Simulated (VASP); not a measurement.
**ScFeGe with r2SCAN + rVV10: from relaxation to properties**

How well does r2SCAN + rVV10 reproduce what experiment finds for ScFeGe? The cell is relaxed first, and properties follow on it. The steps: relaxing cell and atoms (r2SCAN + rVV10), second relaxation, single point with fields (r2SCAN + rVV10), band structure (r2SCAN + rVV10), total and projected DOS (r2SCAN + rVV10) and optical spectrum (r2SCAN + rVV10). The start is a computed cell from the Materials Project.

Method: r2SCAN with rVV10, spin-polarised from a ferromagnetic start; plane waves and PAW (Sc_sv, Fe, Ge_d), in VASP 6.6.1.

The experiments to compare with:

For ScFeGe, hexagonal Fe2P-type (crushed floating-zone single crystal), “Helical magnetic order and Fermi surface nesting in non-centrosymmetric ScFeGe” (2020, arxiv:2009.14387) gives, by powder X-ray diffraction, Rietveld: lattice constant a 6.541 ± 0.0004 Å [crushed single crystal; measurement temperature not stated; lattice constants vary with …]; lattice constant c 3.8905 ± 0.0003 Å [crushed single crystal; measurement temperature not stated; lattice constants vary with …].

Report form: the programs' logs are mostly left out.

## 1. The starting structure

Before any relaxation, the start is as follows. The structure is hexagonal, space group P-62m (No. 189). The conventional cell has a = 6.585 Å, b = 6.585 Å, c = 3.952 Å, α = 90.00°, β = 90.00°, γ = 120.00°. Sc has 5 Ge at 2.74 to 2.80 Å and 6 Fe at 3.06 to 3.09 Å nearest. Fe has 4 Ge at 2.49 to 2.61 Å and 2 Fe at 2.62 Å and 6 Sc at 3.06 to 3.09 Å nearest. Ge has 6 Fe at 2.49 Å and 3 Sc at 2.74 Å nearest. Ge has 3 Fe at 2.61 Å and 6 Sc at 2.80 Å nearest. Farther neighbours are not listed.

Coordinates:

```xyz
9
Lattice="6.5852 0.0000 0.0000 -3.2926 5.7030 0.0000 0.0000 0.0000 3.9517" Properties=species:S:1:pos:R:3 pbc="T T T"
Sc    3.8456    0.0000    1.9758
Sc    1.3698    2.3726    1.9758
Sc   -1.9228    3.3303    1.9758
Fe    1.5112    0.0000    0.0000
Fe    2.5370    4.3942    0.0000
Fe   -0.7556    1.3088    0.0000
Ge    0.0000    0.0000    1.9758
Ge    0.0000    3.8020    0.0000
Ge    3.2926    1.9010    0.0000
```

## 2. Relaxing cell and atoms (r2SCAN + rVV10)

The start need not lie at this functional's minimum. ISIF = 3 frees volume, shape and positions, and EDIFFG sets the threshold on forces and stress at which the search stops. r2SCAN adds the kinetic-energy density, costs more than a GGA and is run with LASPH. LUSE_VDW switches on a nonlocal correlation term for dispersion.

INCAR reads:

```
SYSTEM = ScFeGe
PREC = Accurate
ENCUT = 410
EDIFF = 1E-06
NELM = 100
ISMEAR = 1
SIGMA = 0.2
LREAL = .FALSE.
ALGO = Normal
METAGGA = R2SCAN
LUSE_VDW = .TRUE.
IVDW_NL = 2
BPARAM = 11.95
CPARAM = 0.0093
LASPH = .TRUE.
NBANDS = 71
ISPIN = 2
MAGMOM = 0 0 0 3 3 3 0 0 0
LMAXMIX = 4
LORBIT = 11
LWAVE = .FALSE.
LCHARG = .FALSE.
KPAR = 8
IBRION = 2
NSW = 60
ISIF = 3
EDIFFG = -0.01
```

POSCAR reads:

```
ScFeGe
1.0
    6.5852007981      0.0000000000      0.0000000000
   -3.2926003991      5.7029511802      0.0000000000
    0.0000000000      0.0000000000      3.9516743300
Sc Fe Ge
3 3 3
Direct
    0.5839691600      0.0000000000      0.5000000000
    0.4160308400      0.4160308400      0.5000000000
    0.0000000000      0.5839691600      0.5000000000
    0.2294909900      0.0000000000      0.0000000000
    0.7705090100      0.7705090100      0.0000000000
    0.0000000000      0.2294909900      0.0000000000
    0.0000000000      0.0000000000      0.5000000000
    0.3333333300      0.6666666700      0.0000000000
    0.6666666700      0.3333333300      0.0000000000
```

KPOINTS reads:

```
Automatic mesh
0
Gamma
4 4 6
0 0 0
```

PAW data sets: Sc_sv, Fe and Ge_d (PBE family, release 64).

Command:

```bash
$ mpirun -np 8 vasp_std
```

It took 39 min on 8 MPI ranks of AMD EPYC 7R43, shared host; peak memory 5.3 GiB; 5.2 h of CPU time.

The magnetic state follows from one typed start and may not be the lowest. Experiment finds antiferromagnetic order in this phase (a transition is listed at 36 K, arxiv:2009.14387), so this ferromagnetic run describes another state. The k-mesh is coarse for a metal. SCAN-type functionals tend to overstate the moments of itinerant magnets. The PAW data sets were made with PBE, which is usual practice but a small mismatch for other functionals. The run keeps the 12 symmetry operations of its start, so it cannot find a distortion of lower symmetry.

Step by step:

```tsv
step	energy less that of the first step (eV)	largest force (eV/Å)	pressure (GPa)	volume (Å³)
1	0.0000	0.0222	-1.38	148.41
2	-0.0054	0.0928	0.94	145.38
3	-0.0086	0.0620	0.06	146.50
4	-0.0086	0.0611	-0.01	146.54
5	-0.0092	0.0405	0.00	146.50
6	-0.0098	0.0177	0.00	146.44
7	-0.0098	0.0183	-0.01	146.43
8	-0.0099	0.0141	0.08	146.39
9	-0.0099	0.0125	0.06	146.38
10	-0.0099	0.0101	0.10	146.35
11	-0.0099	0.0096	-0.02	146.39
```

```tsv
conventional cell, symmetrised	before	after	change
a (Å)	6.585	6.572	-0.2 %
b (Å)	6.585	6.572	-0.2 %
c (Å)	3.952	3.914	-1.0 %
volume (Å³/atom)	16.49	16.27	-1.4 %
```

Final coordinates:

```
Sc Fe Ge
1.0
     6.57172    0.00000    0.00000
    -3.28586    5.69128    0.00000
     0.00000    0.00000    3.91408
Sc Fe Ge
3 3 3
Direct
  0.58373 0.00000 0.50000
  0.41627 0.41627 0.50000
  0.00000 0.58373 0.50000
  0.23096 0.00000 0.00000
  0.76904 0.76904 0.00000
  0.00000 0.23096 0.00000
  0.00000 0.00000 0.50000
  0.33333 0.66667 0.00000
  0.66667 0.33333 0.00000
```

Numbers from this step:

* electrons: 99
* bands: 71
* irreducible k-points: 16
* symmetry operations: 12
* free energy (TOTEN): -121.5397 eV
* energy at zero smearing: -121.5424 eV
* Fermi energy: 5.990 eV
* pressure: -0.01832 GPa
* moment of the cell, from the last line of the log: 8.012 μB
* metallic, judged on the points sampled: yes
* SCF cycles over all ionic steps: 95

Spin moment in the PAW sphere by atom:

```tsv
atom	spin moment in the PAW sphere (μB)
Sc1	-0.14
Sc2	-0.14
Sc3	-0.14
Fe4	2.91
Fe5	2.91
Fe6	2.91
Ge7	0.00
Ge8	0.01
Ge9	0.01
```

It ends with a largest force of 0.010 eV/Å and a pressure of -0.02 GPa.

## 3. Second relaxation

The basis stayed that of the start cell while the cell moved. A rerun from the cell reached resets it; the error of the finite cutoff stays.

INCAR is that of step 2.

POSCAR reads:

```
ScFeGe
1.0
    6.5717210069      0.0000000000      0.0000000000
   -3.2858605035      5.6912773386      0.0000000000
    0.0000000000      0.0000000000      3.9140830143
Sc Fe Ge
3 3 3
Direct
    0.5837260714      0.0000000000      0.5000000000
    0.4162739286      0.4162739286      0.5000000000
    0.0000000000      0.5837260714      0.5000000000
    0.2309640018      0.0000000000      0.0000000000
    0.7690359982      0.7690359982      0.0000000000
    0.0000000000      0.2309640018      0.0000000000
    0.0000000000      0.0000000000      0.5000000000
    0.3333333300      0.6666666700      0.0000000000
    0.6666666700      0.3333333300      0.0000000000
```

KPOINTS is that of step 2.

Command:

```bash
$ mpirun -np 8 vasp_std
```

It took 9 min on 8 MPI ranks; peak memory 5.2 GiB.

Little changed from the start: no atom moved by 0.005 Å and no cell edge by 0.1 %.

Numbers from this step:

- free energy (TOTEN): -121.5348 eV
- energy at zero smearing: -121.5375 eV
- Fermi energy: 5.986 eV
- pressure: -0.02368 GPa
- moment of the cell, from the last line of the log: 8.014 μB
- SCF cycles over all ionic steps: 28

It ends with a largest force of 0.004 eV/Å and a pressure of -0.02 GPa. The volume moved by only 0.04 %, so the volume is settled.

## 4. Single point with fields (r2SCAN + rVV10)

A single point on the relaxed cell gives a clean self-consistent state, with density, ELF and potential written out.

Edit INCAR of step 3 so:

```diff
@@ -21,7 +21,5 @@
 LWAVE = .FALSE.
-LCHARG = .FALSE.
-KPAR = 8
-IBRION = 2
-NSW = 60
-ISIF = 3
-EDIFFG = -0.01
+LCHARG = .TRUE.
+ISIF = 2
+LELF = .TRUE.
+LVHAR = .TRUE.
```

POSCAR reads:

```
ScFeGe
1.0
    6.5720761672      0.0000000000      0.0000000000
   -3.2860380837      5.6915849165      0.0000000000
    0.0000000000      0.0000000000      3.9151944756
Sc Fe Ge
3 3 3
Direct
    0.5837777010      0.0000000000      0.5000000000
    0.4162222990      0.4162222990      0.5000000000
    0.0000000000      0.5837777010      0.5000000000
    0.2310379919      0.0000000000      0.0000000000
    0.7689620081      0.7689620081      0.0000000000
    0.0000000000      0.2310379919      0.0000000000
    0.0000000000      0.0000000000      0.5000000000
    0.3333333300      0.6666666700      0.0000000000
    0.6666666700      0.3333333300      0.0000000000
```

KPOINTS is that of step 3.

Command:

```bash
$ mpirun -np 8 vasp_std
```

Elapsed: 10 min, on 8 MPI ranks; peak memory 1.6 GiB.

With spin, VASP writes an ELF for each channel.

Numbers from this step:

* SCF cycles: 21
* bands: 72
* free energy (TOTEN): -121.5350 eV
* energy at zero smearing: -121.5376 eV
* pressure: -0.02110 GPa

Valence electrons inside each PAW sphere by angular momentum. Sphere charges, by row:

```tsv
atom	s (e)	p (e)	d (e)	tot (e)
Sc1	2.185	6.165	1.061	9.411
Sc2	2.185	6.165	1.061	9.411
Sc3	2.185	6.165	1.061	9.411
Fe4	0.418	0.503	6.11	7.03
Fe5	0.418	0.503	6.11	7.03
Fe6	0.418	0.503	6.11	7.03
Ge7	1.095	1.438	10.07	12.6
Ge8	1.101	1.455	10.01	12.56
Ge9	1.101	1.455	10.01	12.56
```

Spin density in the ac plane at fractional y = 0.000, with atoms of Sc and Fe and Ge within 0.2 Å of it.

Ten even steps from '_' (-0.1 e/Å³) to '@' (4.0 e/Å³), each cell a mean:
```
____..++##==________________________
______..::..________________________
____________________________________
____________________________________
____________________________________
____________________________________
____________________________________
____________________________________
______::==::________________________
____..**@@**..______________________
```
Columns run along a (6.6 Å), rows up along c (3.9 Å). Atoms in or near the plane, at fractional coordinates: Sc at (0.58, 0.50), Fe at (0.23, 0.00), Ge at (0.00, 0.50).

ELF of up spins in the ac plane at fractional y = 0.000, with atoms of Sc and Fe and Ge within 0.2 Å of it. It is the smooth field of the valence electrons, not physical close to the nuclei.

Values, 6 rows by 16 columns, each cell a mean:
```
0.31 0.22 0.14 0.05 0.06 0.17 0.24 0.27 0.18 0.11 0.11 0.17 0.25 0.27 0.28 0.31
0.43 0.44 0.36 0.26 0.23 0.26 0.22 0.13 0.26 0.37 0.29 0.12 0.23 0.45 0.48 0.44
0.19 0.33 0.51 0.52 0.35 0.20 0.08 0.40 0.75 0.83 0.78 0.44 0.20 0.51 0.46 0.21
0.24 0.39 0.50 0.46 0.32 0.23 0.10 0.30 0.67 0.77 0.70 0.35 0.20 0.51 0.48 0.29
0.43 0.38 0.28 0.19 0.19 0.24 0.26 0.16 0.14 0.18 0.14 0.10 0.24 0.39 0.43 0.43
0.26 0.19 0.11 0.02 0.02 0.14 0.23 0.29 0.23 0.15 0.15 0.20 0.24 0.25 0.24 0.26
```
Columns run along a (6.6 Å), rows up along c (3.9 Å). Atoms in or near the plane, at fractional coordinates: Sc at (0.58, 0.50), Fe at (0.23, 0.00), Ge at (0.00, 0.50).

ELF of down spins in the ac plane at fractional y = 0.000, with atoms of Sc and Fe and Ge within 0.2 Å of it. It is the smooth field of the valence electrons, not physical close to the nuclei.

Ten even steps from '_' (0.00) to '@' (0.85), each cell a mean:
```
**--__________..--::::::++####**++**
**++::______..::::..____::**####****
**++==::..::--::..::----..--**##****
::==++++++++==..--##%%%%++..==**++--
::::++******==..++@@@@@@##::--++==..
..--++******==..==%%@@@@##::--++==::
++++++==------..::++##**--::++****++
****--..____..::..__......==######**
**==..________::--::....==######****
**--__________..----::--++####**++**
```
Columns run along a (6.6 Å), rows up along c (3.9 Å). Atoms in or near the plane, at fractional coordinates: Sc at (0.58, 0.50), Fe at (0.23, 0.00), Ge at (0.00, 0.50).

In this run the pressure is -0.02 GPa, small enough to go on; single stress components reach 0.02 GPa.

## 5. Band structure (r2SCAN + rVV10)

The mesh alone shows little of the dispersion and can miss band extrema, so KPOINTS_OPT adds a path through the symmetry points after the self-consistent cycle.

INCAR reads:

```
SYSTEM = ScFeGe
PREC = Accurate
ENCUT = 410
EDIFF = 1E-06
NELM = 100
ISMEAR = 1
SIGMA = 0.2
LREAL = .FALSE.
ALGO = Normal
METAGGA = R2SCAN
LUSE_VDW = .TRUE.
IVDW_NL = 2
BPARAM = 11.95
CPARAM = 0.0093
LASPH = .TRUE.
NBANDS = 83
ISPIN = 2
MAGMOM = -0.138 -0.138 -0.138 2.915 2.915 2.915 0.002 0.006 0.006
LMAXMIX = 4
LORBIT = 11
LWAVE = .FALSE.
LCHARG = .FALSE.
KPAR = 8
```

POSCAR is that of step 4.

KPOINTS is that of step 4.

KPOINTS_OPT reads:

```
Line mode
12
Line-mode
Reciprocal
  0.00000000   0.00000000   0.00000000 GAMMA
  0.50000000   0.00000000   0.00000000 M

  0.50000000   0.00000000   0.00000000 M
  0.33333333   0.33333333   0.00000000 K

  0.33333333   0.33333333   0.00000000 K
  0.00000000   0.00000000   0.00000000 GAMMA

  0.00000000   0.00000000   0.00000000 GAMMA
  0.00000000   0.00000000   0.50000000 A

  0.00000000   0.00000000   0.50000000 A
  0.50000000   0.00000000   0.50000000 L

  0.50000000   0.00000000   0.50000000 L
  0.33333333   0.33333333   0.50000000 H

  0.33333333   0.33333333   0.50000000 H
  0.00000000   0.00000000   0.50000000 A

  0.50000000   0.00000000   0.50000000 L
  0.50000000   0.00000000   0.00000000 M

  0.33333333   0.33333333   0.00000000 K
  0.33333333   0.33333333   0.50000000 H
```

Command:

```bash
$ mpirun -np 8 vasp_std
```

Wall time 24 min (8 MPI ranks); peak memory 5.2 GiB; 3.3 h of CPU time.

Spin-orbit coupling is off here; it would split degenerate levels.

This step gave:

- bands: 83
- pressure: -0.02461 GPa

Spin up. Electronic bands along the path, in eV, zero at the Fermi level; # counts the bands kept in this run:

```tsv
point	#23	#24	#25	#26	#27	#28	#29	#30
Γ	-0.63	0.13	0.63	0.63	1.36	1.36	1.50	1.50
0.45 of the way	-0.62	-0.34	0.32	0.41	0.67	1.27	1.34	1.77
M	-0.47	-0.22	-0.04	0.00	0.56	0.76	1.21	2.44
0.45 of the way	-0.50	-0.13	-0.04	0.03	0.57	0.72	1.13	2.49
K	-0.11	-0.10	-0.10	0.41	0.53	0.53	0.99	2.58
0.55 of the way	-0.63	-0.51	0.35	0.36	0.54	1.24	1.30	1.86
Γ	-0.63	0.13	0.63	0.63	1.36	1.36	1.50	1.50
0.45 of the way	-1.32	-0.59	-0.16	-0.16	1.28	1.28	1.78	1.99
A	-1.76	-1.76	-1.39	-1.39	1.63	1.63	1.69	1.69
0.45 of the way	-1.84	-1.55	-1.20	-0.86	1.60	1.63	1.74	1.81
L	-1.64	-1.51	-1.23	-0.51	1.54	1.65	1.84	2.07
0.55 of the way	-1.67	-1.66	-1.63	-0.20	1.66	1.72	1.83	2.08
H	-1.81	-1.72	-1.72	-0.04	1.76	1.80	1.80	2.10
0.55 of the way	-1.85	-1.55	-1.16	-0.74	1.63	1.66	1.74	1.78
A	-1.76	-1.76	-1.39	-1.39	1.63	1.63	1.69	1.69
jump to L	-1.64	-1.51	-1.23	-0.51	1.54	1.65	1.84	2.07
0.45 of the way	-1.37	-1.04	-0.54	-0.27	1.06	1.64	1.73	1.96
M	-0.47	-0.22	-0.04	0.00	0.56	0.76	1.21	2.44
jump to K	-0.11	-0.10	-0.10	0.41	0.53	0.53	0.99	2.58
0.45 of the way	-1.59	-0.46	-0.46	0.25	1.17	1.17	1.48	2.09
H	-1.81	-1.72	-1.72	-0.04	1.76	1.80	1.80	2.10
```

Of the projections kept (Sc, Fe, Ge), the largest for each band there, as a share of the weight inside these atoms' spheres; weight between the spheres isn't counted:

```tsv
point	#23	#24	#25	#26	#27	#28	#29	#30
Γ	Ge 0.58	Sc 0.77	Sc 0.54	Sc 0.54	Sc 0.82	Sc 0.82	Sc 0.80	Sc 0.80
M	Sc 0.42	Fe 0.46	Fe 0.42	Fe 0.41	Sc 0.72	Sc 0.75	Sc 0.79	Sc 0.91
K	Fe 0.42	Fe 0.41	Fe 0.41	Fe 0.39	Sc 0.79	Sc 0.79	Sc 0.69	Sc 0.93
Γ	Ge 0.58	Sc 0.77	Sc 0.54	Sc 0.54	Sc 0.82	Sc 0.82	Sc 0.80	Sc 0.80
A	Fe 0.42	Fe 0.42	Fe 0.59	Fe 0.59	Sc 0.69	Sc 0.69	Sc 0.77	Sc 0.76
L	Fe 0.55	Fe 0.44	Sc 0.40	Fe 0.51	Sc 0.77	Sc 0.58	Sc 0.67	Sc 0.89
```

Spin down. The electronic bands at the labelled points (eV, zero at the Fermi level; # counts the bands kept in this run):

```tsv
point	#14	#15	#16	#17	#18	#19	#20	#21
Γ	-0.63	-0.63	-0.55	-0.41	0.18	0.18	0.30	0.30
0.45 of the way	-0.86	-0.83	-0.60	-0.32	0.20	0.36	0.37	0.52
M	-0.92	-0.89	-0.45	-0.09	0.17	0.24	0.33	0.50
0.45 of the way	-0.90	-0.79	-0.50	-0.32	0.13	0.39	0.44	0.52
K	-0.92	-0.61	-0.61	-0.58	0.08	0.51	0.51	0.63
0.55 of the way	-0.87	-0.75	-0.66	-0.30	0.21	0.40	0.46	0.46
Γ	-0.63	-0.63	-0.55	-0.41	0.18	0.18	0.30	0.30
0.45 of the way	-0.96	-0.96	-0.85	-0.08	0.11	0.11	0.69	0.78
A	-1.13	-1.13	-0.80	0.02	0.02	0.17	0.41	0.41
0.45 of the way	-1.12	-1.11	-0.70	-0.46	-0.15	0.39	0.41	0.51
L	-0.99	-0.91	-0.80	-0.68	-0.50	0.28	0.41	0.44
0.55 of the way	-1.00	-0.92	-0.79	-0.72	-0.52	0.30	0.43	0.44
H	-1.00	-0.80	-0.80	-0.78	-0.55	0.34	0.34	0.43
0.55 of the way	-1.10	-1.06	-0.69	-0.55	-0.20	0.39	0.43	0.53
A	-1.13	-1.13	-0.80	0.02	0.02	0.17	0.41	0.41
jump to L	-0.99	-0.91	-0.80	-0.68	-0.50	0.28	0.41	0.44
0.45 of the way	-1.01	-0.84	-0.69	-0.42	-0.22	0.18	0.38	0.66
M	-0.92	-0.89	-0.45	-0.09	0.17	0.24	0.33	0.50
jump to K	-0.92	-0.61	-0.61	-0.58	0.08	0.51	0.51	0.63
0.45 of the way	-0.91	-0.77	-0.77	-0.66	-0.18	0.41	0.41	0.62
H	-1.00	-0.80	-0.80	-0.78	-0.55	0.34	0.34	0.43
```

Of the projections kept (Sc, Fe, Ge), the largest for each band there, as a share of the weight inside these atoms' spheres; weight between the spheres isn't counted:

```tsv
point	#14	#15	#16	#17	#18	#19	#20	#21
Γ	Fe 0.85	Fe 0.85	Fe 0.70	Ge 0.58	Fe 0.80	Fe 0.80	Sc 0.51	Sc 0.51
M	Fe 0.85	Fe 0.61	Fe 0.58	Fe 0.65	Fe 0.93	Fe 0.79	Fe 0.70	Sc 0.55
K	Fe 0.72	Fe 0.68	Fe 0.68	Fe 0.64	Fe 0.91	Fe 0.63	Fe 0.63	Sc 0.54
Γ	Fe 0.85	Fe 0.85	Fe 0.70	Ge 0.58	Fe 0.80	Fe 0.80	Sc 0.51	Sc 0.51
A	Fe 0.85	Fe 0.85	Fe 0.82	Fe 0.77	Fe 0.77	Fe 0.67	Fe 0.95	Fe 0.84
L	Fe 0.70	Fe 0.78	Fe 0.77	Fe 0.51	Fe 0.75	Fe 0.85	Fe 0.87	Fe 0.93
```

There is no gap at this level.

## 6. Total and projected DOS (r2SCAN + rVV10)

A density of states needs more k-points than a total energy, and tetrahedra (ISMEAR = -5) or a smearing that fits the mesh; LORBIT projects the states on the PAW spheres. The mesh is finer than in the run before.

Edit INCAR of step 5 so:

```diff
@@ -5,3 +5,3 @@
 NELM = 100
-ISMEAR = 1
+ISMEAR = -5
 SIGMA = 0.2
@@ -23 +23,2 @@
 KPAR = 8
+NEDOS = 2001
```

POSCAR is that of step 5.

KPOINTS reads:

```
Automatic mesh
0
Gamma
6 6 9
0 0 0
```

Command:

```bash
$ mpirun -np 8 vasp_std
```

Wall time 15 min (8 MPI ranks); peak memory 6.7 GiB.

With tetrahedra the forces and stress of a metal are not exact derivatives of the energy.

Numbers from this step:

```yaml
scf_cycles: 22
irreducible_k_points: 35
free_energy_toten: -121.5509 eV
fermi_energy: 5.974 eV
pressure: -0.08531 GPa
moment_of_the_cell_from_the_last_line_of_the_log: 8.004 μB
dos_at_the_fermi_level_one_point_of_the_energy_grid: 3.596 states/eV/cell
```

(Continued in part 2 of 2.)

[Lines on the potential files, build, host, timing and source positions are cut from VASP's logs without a mark.]

[Logs are printed without paths, hosts, clocks, repeated set-up lines and the standing remarks that a program may print on its own settings, such as how far it seeks lower states.]

[Hosts, paths, dates, database ids (printed as entryN), source tags and the programs' standing remarks are cut or masked in the printed files.]

[A measured line is paired with the nearest computed mode of its activity, which favours agreement.]

[In band tables of VASP the shares of atoms and orbitals are scaled to a sum of 1 inside the atoms' spheres.]
